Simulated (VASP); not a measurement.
# NbRu (P4/mmm) in VASP: notebook, part 6 of 7

VASP 6.6.1. Earlier steps stand in the parts before.

### Step 93. Equation of state, PBE, 15.67 Å³/atom

INCAR reads:

```
  PREC = Accurate
  ENCUT = 460
  EDIFF = 1E-6
  ISMEAR = -1
  SIGMA = 0.2
  LREAL = F
  LASPH = T
  NELM = 100
  ALGO = Normal
  ISIF = 2
  LWAVE = F
  LCHARG = F
  GGA = PE
  ADDGRID = F
```

KPOINTS reads:

```
Automatic mesh
0
Gamma
  16 16 14
```

POSCAR reads:

```
NbRu
1.0
    3.0297049021      0.0000000000      0.0000000000
    0.0000000000      3.0297049021      0.0000000000
    0.0000000000      0.0000000000      3.4134675231
Ru Nb
1 1
Direct
    0.5000000000      0.5000000000      0.5000000000
    0.0000000000      0.0000000000      0.0000000000
```

Potentials or basis: VASP PAW PBE potentials, release 64 (Ru, Nb_pv).

On the command line:

```console
$ cat potpaw_PBE.64/Ru/POTCAR potpaw_PBE.64/Nb_pv/POTCAR > POTCAR
$ mpirun -np 1 vasp_std > vasp.out
```

It took 53 s on 1 thread of Intel Xeon Platinum 8488C (Sapphire Rapids), shared host; peak memory 0.26 GiB.

The run converged, but some of its settings lie outside the range that counts as converged, so its numbers aren't taken as properties of the crystal.

Results:

```
Free energy            : -19.7878 eV
Pressure               : 7.2 GPa
Band gap on the k mesh : none (metal or under the smearing width)
```

### Step 94. Equation of state, PBE, 14.75 Å³/atom

Edit INCAR of step 93 so:

```diff
@@ -4,3 +4,3 @@
   ISMEAR = -1
-  SIGMA = 0.2
+  SIGMA = 0.1
   LREAL = F
```

KPOINTS is that of step 93.

POSCAR reads:

```
NbRu
1.0
    2.9696948977      0.0000000000      0.0000000000
    0.0000000000      2.9696948977      0.0000000000
    0.0000000000      0.0000000000      3.3458562515
Ru Nb
1 1
Direct
    0.5000000000      0.5000000000      0.5000000000
    0.0000000000      0.0000000000      0.0000000000
```

On the command line:

```console
$ cat potpaw_PBE.64/Ru/POTCAR potpaw_PBE.64/Nb_pv/POTCAR > POTCAR
$ mpirun -np 1 vasp_std > vasp.out
```

Run time: 50 s. Hardware: 1 thread of Intel Xeon Platinum 8488C (Sapphire Rapids), shared host; peak memory 0.25 GiB.

The run converged, but some of its settings lie outside the range that counts as converged, so its numbers aren't taken as properties of the crystal.

Results:

```yaml
Free_energy: -19.5064 eV
Pressure: 24.8 GPa
Band_gap_on_the_k_mesh: none (metal or under the smearing width)
```

### Step 95. Equation of state, PBE, 15.67 Å³/atom

INCAR is that of step 94.

KPOINTS is that of step 94.

POSCAR reads:

```
NbRu
1.0
    3.0297049021      0.0000000000      0.0000000000
    0.0000000000      3.0297049021      0.0000000000
    0.0000000000      0.0000000000      3.4134675231
Ru Nb
1 1
Direct
    0.5000000000      0.5000000000      0.5000000000
    0.0000000000      0.0000000000      0.0000000000
```

On the command line:

```console
$ cat potpaw_PBE.64/Ru/POTCAR potpaw_PBE.64/Nb_pv/POTCAR > POTCAR
$ mpirun -np 1 vasp_std > vasp.out
```

Wall time 54 s (1 thread of Intel Xeon Platinum 8488C (Sapphire Rapids), shared host); peak memory 0.26 GiB.

The run converged, but some of its settings lie outside the range that counts as converged, so its numbers aren't taken as properties of the crystal.

What came out:

```yaml
Free_energy: -19.6810 eV
Pressure: 6.7 GPa
Band_gap_on_the_k_mesh: none (metal or under the smearing width)
```

### Step 96. Equation of state, PBE, 14.75 Å³/atom

Edit INCAR of step 95 so:

```diff
@@ -4,3 +4,3 @@
   ISMEAR = -1
-  SIGMA = 0.1
+  SIGMA = 0.05
   LREAL = F
```

KPOINTS is that of step 95.

POSCAR reads:

```
NbRu
1.0
    2.9696948977      0.0000000000      0.0000000000
    0.0000000000      2.9696948977      0.0000000000
    0.0000000000      0.0000000000      3.3458562515
Ru Nb
1 1
Direct
    0.5000000000      0.5000000000      0.5000000000
    0.0000000000      0.0000000000      0.0000000000
```

Potentials or basis: VASP PAW PBE potentials, release 64 (Ru, Nb_pv).

On the command line:

```console
$ cat potpaw_PBE.64/Ru/POTCAR potpaw_PBE.64/Nb_pv/POTCAR > POTCAR
$ mpirun -np 1 vasp_std > vasp.out
```

It took 52 s on 1 thread of Intel Xeon Platinum 8488C (Sapphire Rapids), shared host; peak memory 0.26 GiB.

The run converged, but some of its settings lie outside the range that counts as converged, so its numbers aren't taken as properties of the crystal.

What came out:

```yaml
Free_energy: -19.4792 eV
Pressure: 24.6 GPa
Band_gap_on_the_k_mesh: none (metal or under the smearing width)
```

### Step 97. Equation of state, PBE, 15.67 Å³/atom

INCAR is that of step 96.

KPOINTS is that of step 96.

POSCAR reads:

```
NbRu
1.0
    3.0297049021      0.0000000000      0.0000000000
    0.0000000000      3.0297049021      0.0000000000
    0.0000000000      0.0000000000      3.4134675231
Ru Nb
1 1
Direct
    0.5000000000      0.5000000000      0.5000000000
    0.0000000000      0.0000000000      0.0000000000
```

On the command line:

```console
$ cat potpaw_PBE.64/Ru/POTCAR potpaw_PBE.64/Nb_pv/POTCAR > POTCAR
$ mpirun -np 1 vasp_std > vasp.out
```

Wall time 50 s (1 thread of Intel Xeon Platinum 8488C (Sapphire Rapids), shared host); peak memory 0.26 GiB.

These settings aren't checked as converged: the numbers below hold their error.

What came out:

| Property | Result |
| --- | --- |
| Free energy | -19.6522 eV |
| Pressure | 6.5 GPa |
| Band gap on the k mesh | none (metal or under the smearing width) |

### Step 98. Equation of state, PBE, 14.75 Å³/atom

Edit INCAR of step 97 so:

```diff
@@ -4,3 +4,3 @@
   ISMEAR = -1
-  SIGMA = 0.05
+  SIGMA = 0.02
   LREAL = F
```

KPOINTS is that of step 97.

POSCAR reads:

```
NbRu
1.0
    2.9696948977      0.0000000000      0.0000000000
    0.0000000000      2.9696948977      0.0000000000
    0.0000000000      0.0000000000      3.3458562515
Ru Nb
1 1
Direct
    0.5000000000      0.5000000000      0.5000000000
    0.0000000000      0.0000000000      0.0000000000
```

On the command line:

```console
$ cat potpaw_PBE.64/Ru/POTCAR potpaw_PBE.64/Nb_pv/POTCAR > POTCAR
$ mpirun -np 1 vasp_std > vasp.out
```

Run time: 53 s. Hardware: 1 thread of Intel Xeon Platinum 8488C (Sapphire Rapids), shared host; peak memory 0.25 GiB.

These settings aren't checked as converged: the numbers below hold their error.

Results:

* Free energy: -19.4719 eV
* Pressure: 24.6 GPa
* Band gap on the k mesh: none (metal or under the smearing width)

### Step 99. Equation of state, PBE, 15.67 Å³/atom

INCAR is that of step 98.

KPOINTS is that of step 98.

POSCAR reads:

```
NbRu
1.0
    3.0297049021      0.0000000000      0.0000000000
    0.0000000000      3.0297049021      0.0000000000
    0.0000000000      0.0000000000      3.4134675231
Ru Nb
1 1
Direct
    0.5000000000      0.5000000000      0.5000000000
    0.0000000000      0.0000000000      0.0000000000
```

Potentials or basis: VASP PAW PBE potentials, release 64 (Ru, Nb_pv).

On the command line:

```console
$ cat potpaw_PBE.64/Ru/POTCAR potpaw_PBE.64/Nb_pv/POTCAR > POTCAR
$ mpirun -np 1 vasp_std > vasp.out
```

It took 50 s on 1 thread of Intel Xeon Platinum 8488C (Sapphire Rapids), shared host; peak memory 0.26 GiB.

The run converged, but some of its settings lie outside the range that counts as converged, so its numbers aren't taken as properties of the crystal.

What came out:

| Item | Value |
| --- | --- |
| Free energy | -19.6442 eV |
| Pressure | 6.5 GPa |
| Band gap on the k mesh | none (metal or under the smearing width) |

### Step 100. Equation of state, PBE, 14.75 Å³/atom

Edit INCAR of step 99 so:

```diff
@@ -3,4 +3,4 @@
   EDIFF = 1E-6
-  ISMEAR = -1
-  SIGMA = 0.02
+  ISMEAR = -5
+  SIGMA = 0.15
   LREAL = F
```

KPOINTS is that of step 99.

POSCAR reads:

```
NbRu
1.0
    2.9696948977      0.0000000000      0.0000000000
    0.0000000000      2.9696948977      0.0000000000
    0.0000000000      0.0000000000      3.3458562515
Ru Nb
1 1
Direct
    0.5000000000      0.5000000000      0.5000000000
    0.0000000000      0.0000000000      0.0000000000
```

On the command line:

```console
$ cat potpaw_PBE.64/Ru/POTCAR potpaw_PBE.64/Nb_pv/POTCAR > POTCAR
$ mpirun -np 1 vasp_std > vasp.out
```

Wall time 61 s (1 thread of Intel Xeon Platinum 8488C (Sapphire Rapids), shared host); peak memory 0.27 GiB.

These settings aren't checked as converged: the numbers below hold their error.

What came out:

```yaml
Free_energy: -19.4703 eV
Pressure: 24.6 GPa
Band_gap_on_the_k_mesh: none (metal or under the smearing width)
```

Caveat: tetrahedron occupations give inexact forces and stress in metals.

### Step 101. Equation of state, PBE, 15.67 Å³/atom

INCAR is that of step 100.

KPOINTS is that of step 100.

POSCAR reads:

```
NbRu
1.0
    3.0297049021      0.0000000000      0.0000000000
    0.0000000000      3.0297049021      0.0000000000
    0.0000000000      0.0000000000      3.4134675231
Ru Nb
1 1
Direct
    0.5000000000      0.5000000000      0.5000000000
    0.0000000000      0.0000000000      0.0000000000
```

On the command line:

```console
$ cat potpaw_PBE.64/Ru/POTCAR potpaw_PBE.64/Nb_pv/POTCAR > POTCAR
$ mpirun -np 1 vasp_std > vasp.out
```

Run time: 59 s. Hardware: 1 thread of Intel Xeon Platinum 8488C (Sapphire Rapids), shared host; peak memory 0.27 GiB.

The run converged, but some of its settings lie outside the range that counts as converged, so its numbers aren't taken as properties of the crystal.

What came out:

```yaml
Free_energy: -19.6423 eV
Pressure: 6.5 GPa
Band_gap_on_the_k_mesh: none (metal or under the smearing width)
```

Caveat: tetrahedron occupations give inexact forces and stress in metals.

### Step 102. Equation of state, PBE, 14.75 Å³/atom

Edit INCAR of step 101 so:

```diff
@@ -3,3 +3,3 @@
   EDIFF = 1E-6
-  ISMEAR = -5
+  ISMEAR = 0
   SIGMA = 0.15
```

KPOINTS is that of step 101.

POSCAR reads:

```
NbRu
1.0
    2.9696948977      0.0000000000      0.0000000000
    0.0000000000      2.9696948977      0.0000000000
    0.0000000000      0.0000000000      3.3458562515
Ru Nb
1 1
Direct
    0.5000000000      0.5000000000      0.5000000000
    0.0000000000      0.0000000000      0.0000000000
```

Potentials or basis: VASP PAW PBE potentials, release 64 (Ru, Nb_pv).

On the command line:

```console
$ cat potpaw_PBE.64/Ru/POTCAR potpaw_PBE.64/Nb_pv/POTCAR > POTCAR
$ mpirun -np 1 vasp_std > vasp.out
```

Wall time 53 s (1 thread of Intel Xeon Platinum 8488C (Sapphire Rapids), shared host); peak memory 0.25 GiB.

The run converged, but some of its settings lie outside the range that counts as converged, so its numbers aren't taken as properties of the crystal.

Results:

| Property | Result |
| --- | --- |
| Free energy | -19.4825 eV |
| Pressure | 24.6 GPa |
| Band gap on the k mesh | none (metal or under the smearing width) |

### Step 103. Equation of state, PBE, 15.67 Å³/atom

INCAR is that of step 102.

KPOINTS is that of step 102.

POSCAR reads:

```
NbRu
1.0
    3.0297049021      0.0000000000      0.0000000000
    0.0000000000      3.0297049021      0.0000000000
    0.0000000000      0.0000000000      3.4134675231
Ru Nb
1 1
Direct
    0.5000000000      0.5000000000      0.5000000000
    0.0000000000      0.0000000000      0.0000000000
```

On the command line:

```console
$ cat potpaw_PBE.64/Ru/POTCAR potpaw_PBE.64/Nb_pv/POTCAR > POTCAR
$ mpirun -np 1 vasp_std > vasp.out
```

Wall time 50 s (1 thread of Intel Xeon Platinum 8488C (Sapphire Rapids), shared host); peak memory 0.26 GiB.

The run converged, but some of its settings lie outside the range that counts as converged, so its numbers aren't taken as properties of the crystal.

Results:

| Quantity | Value |
| --- | --- |
| Free energy | -19.6557 eV |
| Pressure | 6.6 GPa |
| Band gap on the k mesh | none (metal or under the smearing width) |

### Step 104. Equation of state, PBE, 14.75 Å³/atom

Edit INCAR of step 103 so:

```diff
@@ -3,3 +3,3 @@
   EDIFF = 1E-6
-  ISMEAR = 0
+  ISMEAR = 1
   SIGMA = 0.15
```

KPOINTS is that of step 103.

POSCAR reads:

```
NbRu
1.0
    2.9696948977      0.0000000000      0.0000000000
    0.0000000000      2.9696948977      0.0000000000
    0.0000000000      0.0000000000      3.3458562515
Ru Nb
1 1
Direct
    0.5000000000      0.5000000000      0.5000000000
    0.0000000000      0.0000000000      0.0000000000
```

On the command line:

```console
$ cat potpaw_PBE.64/Ru/POTCAR potpaw_PBE.64/Nb_pv/POTCAR > POTCAR
$ mpirun -np 1 vasp_std > vasp.out
```

Run time: 51 s. Hardware: 1 thread of Intel Xeon Platinum 8488C (Sapphire Rapids), shared host; peak memory 0.26 GiB.

These settings aren't checked as converged: the numbers below hold their error.

What came out:

- Free energy: -19.4700 eV
- Pressure: 24.6 GPa
- Band gap on the k mesh: none (metal or under the smearing width)

### Step 105. Equation of state, PBE, 15.67 Å³/atom

INCAR is that of step 104.

KPOINTS is that of step 104.

POSCAR reads:

```
NbRu
1.0
    3.0297049021      0.0000000000      0.0000000000
    0.0000000000      3.0297049021      0.0000000000
    0.0000000000      0.0000000000      3.4134675231
Ru Nb
1 1
Direct
    0.5000000000      0.5000000000      0.5000000000
    0.0000000000      0.0000000000      0.0000000000
```

Potentials or basis: VASP PAW PBE potentials, release 64 (Ru, Nb_pv).

On the command line:

```console
$ cat potpaw_PBE.64/Ru/POTCAR potpaw_PBE.64/Nb_pv/POTCAR > POTCAR
$ mpirun -np 1 vasp_std > vasp.out
```

It took 50 s on 1 thread of Intel Xeon Platinum 8488C (Sapphire Rapids), shared host; peak memory 0.26 GiB.

These settings aren't checked as converged: the numbers below hold their error.

What came out:

- Free energy: -19.6422 eV
- Pressure: 6.5 GPa
- Band gap on the k mesh: none (metal or under the smearing width)

### Step 106. Equation of state, PBE, 14.75 Å³/atom

Edit INCAR of step 105 so:

```diff
@@ -1,5 +1,5 @@
   PREC = Accurate
-  ENCUT = 460
+  ENCUT = 520
   EDIFF = 1E-6
-  ISMEAR = 1
+  ISMEAR = -1
   SIGMA = 0.15
```

KPOINTS is that of step 105.

POSCAR reads:

```
NbRu
1.0
    2.9696948977      0.0000000000      0.0000000000
    0.0000000000      2.9696948977      0.0000000000
    0.0000000000      0.0000000000      3.3458562515
Ru Nb
1 1
Direct
    0.5000000000      0.5000000000      0.5000000000
    0.0000000000      0.0000000000      0.0000000000
```

On the command line:

```console
$ cat potpaw_PBE.64/Ru/POTCAR potpaw_PBE.64/Nb_pv/POTCAR > POTCAR
$ mpirun -np 1 vasp_std > vasp.out
```

Wall time 70 s (1 thread of Intel Xeon Platinum 8488C (Sapphire Rapids), shared host); peak memory 0.28 GiB.

These settings aren't checked as converged: the numbers below hold their error.

What came out:

* Free energy: -19.5505 eV
* Pressure: 25.0 GPa
* Band gap on the k mesh: none (metal or under the smearing width)

### Step 107. Equation of state, PBE, 15.67 Å³/atom

INCAR is that of step 106.

KPOINTS is that of step 106.

POSCAR reads:

```
NbRu
1.0
    3.0297049021      0.0000000000      0.0000000000
    0.0000000000      3.0297049021      0.0000000000
    0.0000000000      0.0000000000      3.4134675231
Ru Nb
1 1
Direct
    0.5000000000      0.5000000000      0.5000000000
    0.0000000000      0.0000000000      0.0000000000
```

On the command line:

```console
$ cat potpaw_PBE.64/Ru/POTCAR potpaw_PBE.64/Nb_pv/POTCAR > POTCAR
$ mpirun -np 1 vasp_std > vasp.out
```

It took 74 s on 1 thread of Intel Xeon Platinum 8488C (Sapphire Rapids), shared host; peak memory 0.29 GiB.

The run converged, but some of its settings lie outside the range that counts as converged, so its numbers aren't taken as properties of the crystal.

What came out:

| Item | Value |
| --- | --- |
| Free energy | -19.7278 eV |
| Pressure | 6.9 GPa |
| Band gap on the k mesh | none (metal or under the smearing width) |

### Step 108. Equation of state, PBE, 14.75 Å³/atom

Edit INCAR of step 107 so:

```diff
@@ -1,2 +1,2 @@
-  PREC = Accurate
+  PREC = Low
   ENCUT = 520
```

KPOINTS is that of step 107.

POSCAR reads:

```
NbRu
1.0
    2.9696948977      0.0000000000      0.0000000000
    0.0000000000      2.9696948977      0.0000000000
    0.0000000000      0.0000000000      3.3458562515
Ru Nb
1 1
Direct
    0.5000000000      0.5000000000      0.5000000000
    0.0000000000      0.0000000000      0.0000000000
```

Potentials or basis: VASP PAW PBE potentials, release 64 (Ru, Nb_pv).

On the command line:

```console
$ cat potpaw_PBE.64/Ru/POTCAR potpaw_PBE.64/Nb_pv/POTCAR > POTCAR
$ mpirun -np 1 vasp_std > vasp.out
```

Wall time 48 s (1 thread of Intel Xeon Platinum 8488C (Sapphire Rapids), shared host); peak memory 0.25 GiB.

These settings aren't checked as converged: the numbers below hold their error.

What came out:

```
Free energy            : -19.5512 eV
Pressure               : 25.0 GPa
Band gap on the k mesh : none (metal or under the smearing width)
```

### Step 109. Equation of state, PBE, 15.67 Å³/atom

INCAR is that of step 108.

KPOINTS is that of step 108.

POSCAR reads:

```
NbRu
1.0
    3.0297049021      0.0000000000      0.0000000000
    0.0000000000      3.0297049021      0.0000000000
    0.0000000000      0.0000000000      3.4134675231
Ru Nb
1 1
Direct
    0.5000000000      0.5000000000      0.5000000000
    0.0000000000      0.0000000000      0.0000000000
```

On the command line:

```console
$ cat potpaw_PBE.64/Ru/POTCAR potpaw_PBE.64/Nb_pv/POTCAR > POTCAR
$ mpirun -np 1 vasp_std > vasp.out
```

Wall time 51 s (1 thread of Intel Xeon Platinum 8488C (Sapphire Rapids), shared host); peak memory 0.26 GiB.

These settings aren't checked as converged: the numbers below hold their error.

Results:

| Quantity | Value |
| --- | --- |
| Free energy | -19.7284 eV |
| Pressure | 6.9 GPa |
| Band gap on the k mesh | none (metal or under the smearing width) |

### Step 110. Equation of state, PBE, 14.75 Å³/atom

Edit INCAR of step 109 so:

```diff
@@ -1,2 +1,2 @@
-  PREC = Low
+  PREC = Normal
   ENCUT = 520
```

KPOINTS is that of step 109.

POSCAR reads:

```
NbRu
1.0
    2.9696948977      0.0000000000      0.0000000000
    0.0000000000      2.9696948977      0.0000000000
    0.0000000000      0.0000000000      3.3458562515
Ru Nb
1 1
Direct
    0.5000000000      0.5000000000      0.5000000000
    0.0000000000      0.0000000000      0.0000000000
```

On the command line:

```console
$ cat potpaw_PBE.64/Ru/POTCAR potpaw_PBE.64/Nb_pv/POTCAR > POTCAR
$ mpirun -np 1 vasp_std > vasp.out
```

Run time: 49 s. Hardware: 1 thread of Intel Xeon Platinum 8488C (Sapphire Rapids), shared host; peak memory 0.27 GiB.

These settings aren't checked as converged: the numbers below hold their error.

What came out:

```yaml
Free_energy: -19.5505 eV
Pressure: 25.0 GPa
Band_gap_on_the_k_mesh: none (metal or under the smearing width)
```

### Step 111. Equation of state, PBE, 15.67 Å³/atom

INCAR is that of step 110.

KPOINTS is that of step 110.

POSCAR reads:

```
NbRu
1.0
    3.0297049021      0.0000000000      0.0000000000
    0.0000000000      3.0297049021      0.0000000000
    0.0000000000      0.0000000000      3.4134675231
Ru Nb
1 1
Direct
    0.5000000000      0.5000000000      0.5000000000
    0.0000000000      0.0000000000      0.0000000000
```

Potentials or basis: VASP PAW PBE potentials, release 64 (Ru, Nb_pv).

On the command line:

```console
$ cat potpaw_PBE.64/Ru/POTCAR potpaw_PBE.64/Nb_pv/POTCAR > POTCAR
$ mpirun -np 1 vasp_std > vasp.out
```

Wall time 58 s (1 thread of Intel Xeon Platinum 8488C (Sapphire Rapids), shared host); peak memory 0.27 GiB.

These settings aren't checked as converged: the numbers below hold their error.

What came out:

| Property | Result |
| --- | --- |
| Free energy | -19.7278 eV |
| Pressure | 6.9 GPa |
| Band gap on the k mesh | none (metal or under the smearing width) |

### Step 112. Equation of state, PBE, 14.75 Å³/atom

Edit INCAR of step 111 so:

```diff
@@ -1,2 +1,2 @@
-  PREC = Normal
+  PREC = Accurate
   ENCUT = 520
@@ -5,3 +5,3 @@
   SIGMA = 0.15
-  LREAL = F
+  LREAL = Auto
   LASPH = T
```

KPOINTS is that of step 111.

POSCAR reads:

```
NbRu
1.0
    2.9696948977      0.0000000000      0.0000000000
    0.0000000000      2.9696948977      0.0000000000
    0.0000000000      0.0000000000      3.3458562515
Ru Nb
1 1
Direct
    0.5000000000      0.5000000000      0.5000000000
    0.0000000000      0.0000000000      0.0000000000
```

On the command line:

```console
$ cat potpaw_PBE.64/Ru/POTCAR potpaw_PBE.64/Nb_pv/POTCAR > POTCAR
$ mpirun -np 1 vasp_std > vasp.out
```

Wall time 2.9 min (1 thread of Intel Xeon Platinum 8488C (Sapphire Rapids), shared host); peak memory 0.2 GiB.

These settings aren't checked as converged: the numbers below hold their error.

What came out:

```yaml
Free_energy: -19.5512 eV
Pressure: 25.1 GPa
Band_gap_on_the_k_mesh: none (metal or under the smearing width)
```

### Step 113. Equation of state, PBE, 15.67 Å³/atom

INCAR is that of step 112.

KPOINTS is that of step 112.

POSCAR reads:

```
NbRu
1.0
    3.0297049021      0.0000000000      0.0000000000
    0.0000000000      3.0297049021      0.0000000000
    0.0000000000      0.0000000000      3.4134675231
Ru Nb
1 1
Direct
    0.5000000000      0.5000000000      0.5000000000
    0.0000000000      0.0000000000      0.0000000000
```

On the command line:

```console
$ cat potpaw_PBE.64/Ru/POTCAR potpaw_PBE.64/Nb_pv/POTCAR > POTCAR
$ mpirun -np 1 vasp_std > vasp.out
```

It took 2.5 min on 1 thread of Intel Xeon Platinum 8488C (Sapphire Rapids), shared host; peak memory 0.22 GiB.

The run converged, but some of its settings lie outside the range that counts as converged, so its numbers aren't taken as properties of the crystal.

Results:

```
Free energy            : -19.7286 eV
Pressure               : 6.9 GPa
Band gap on the k mesh : none (metal or under the smearing width)
```

(Part 6 of 7 ends here.)
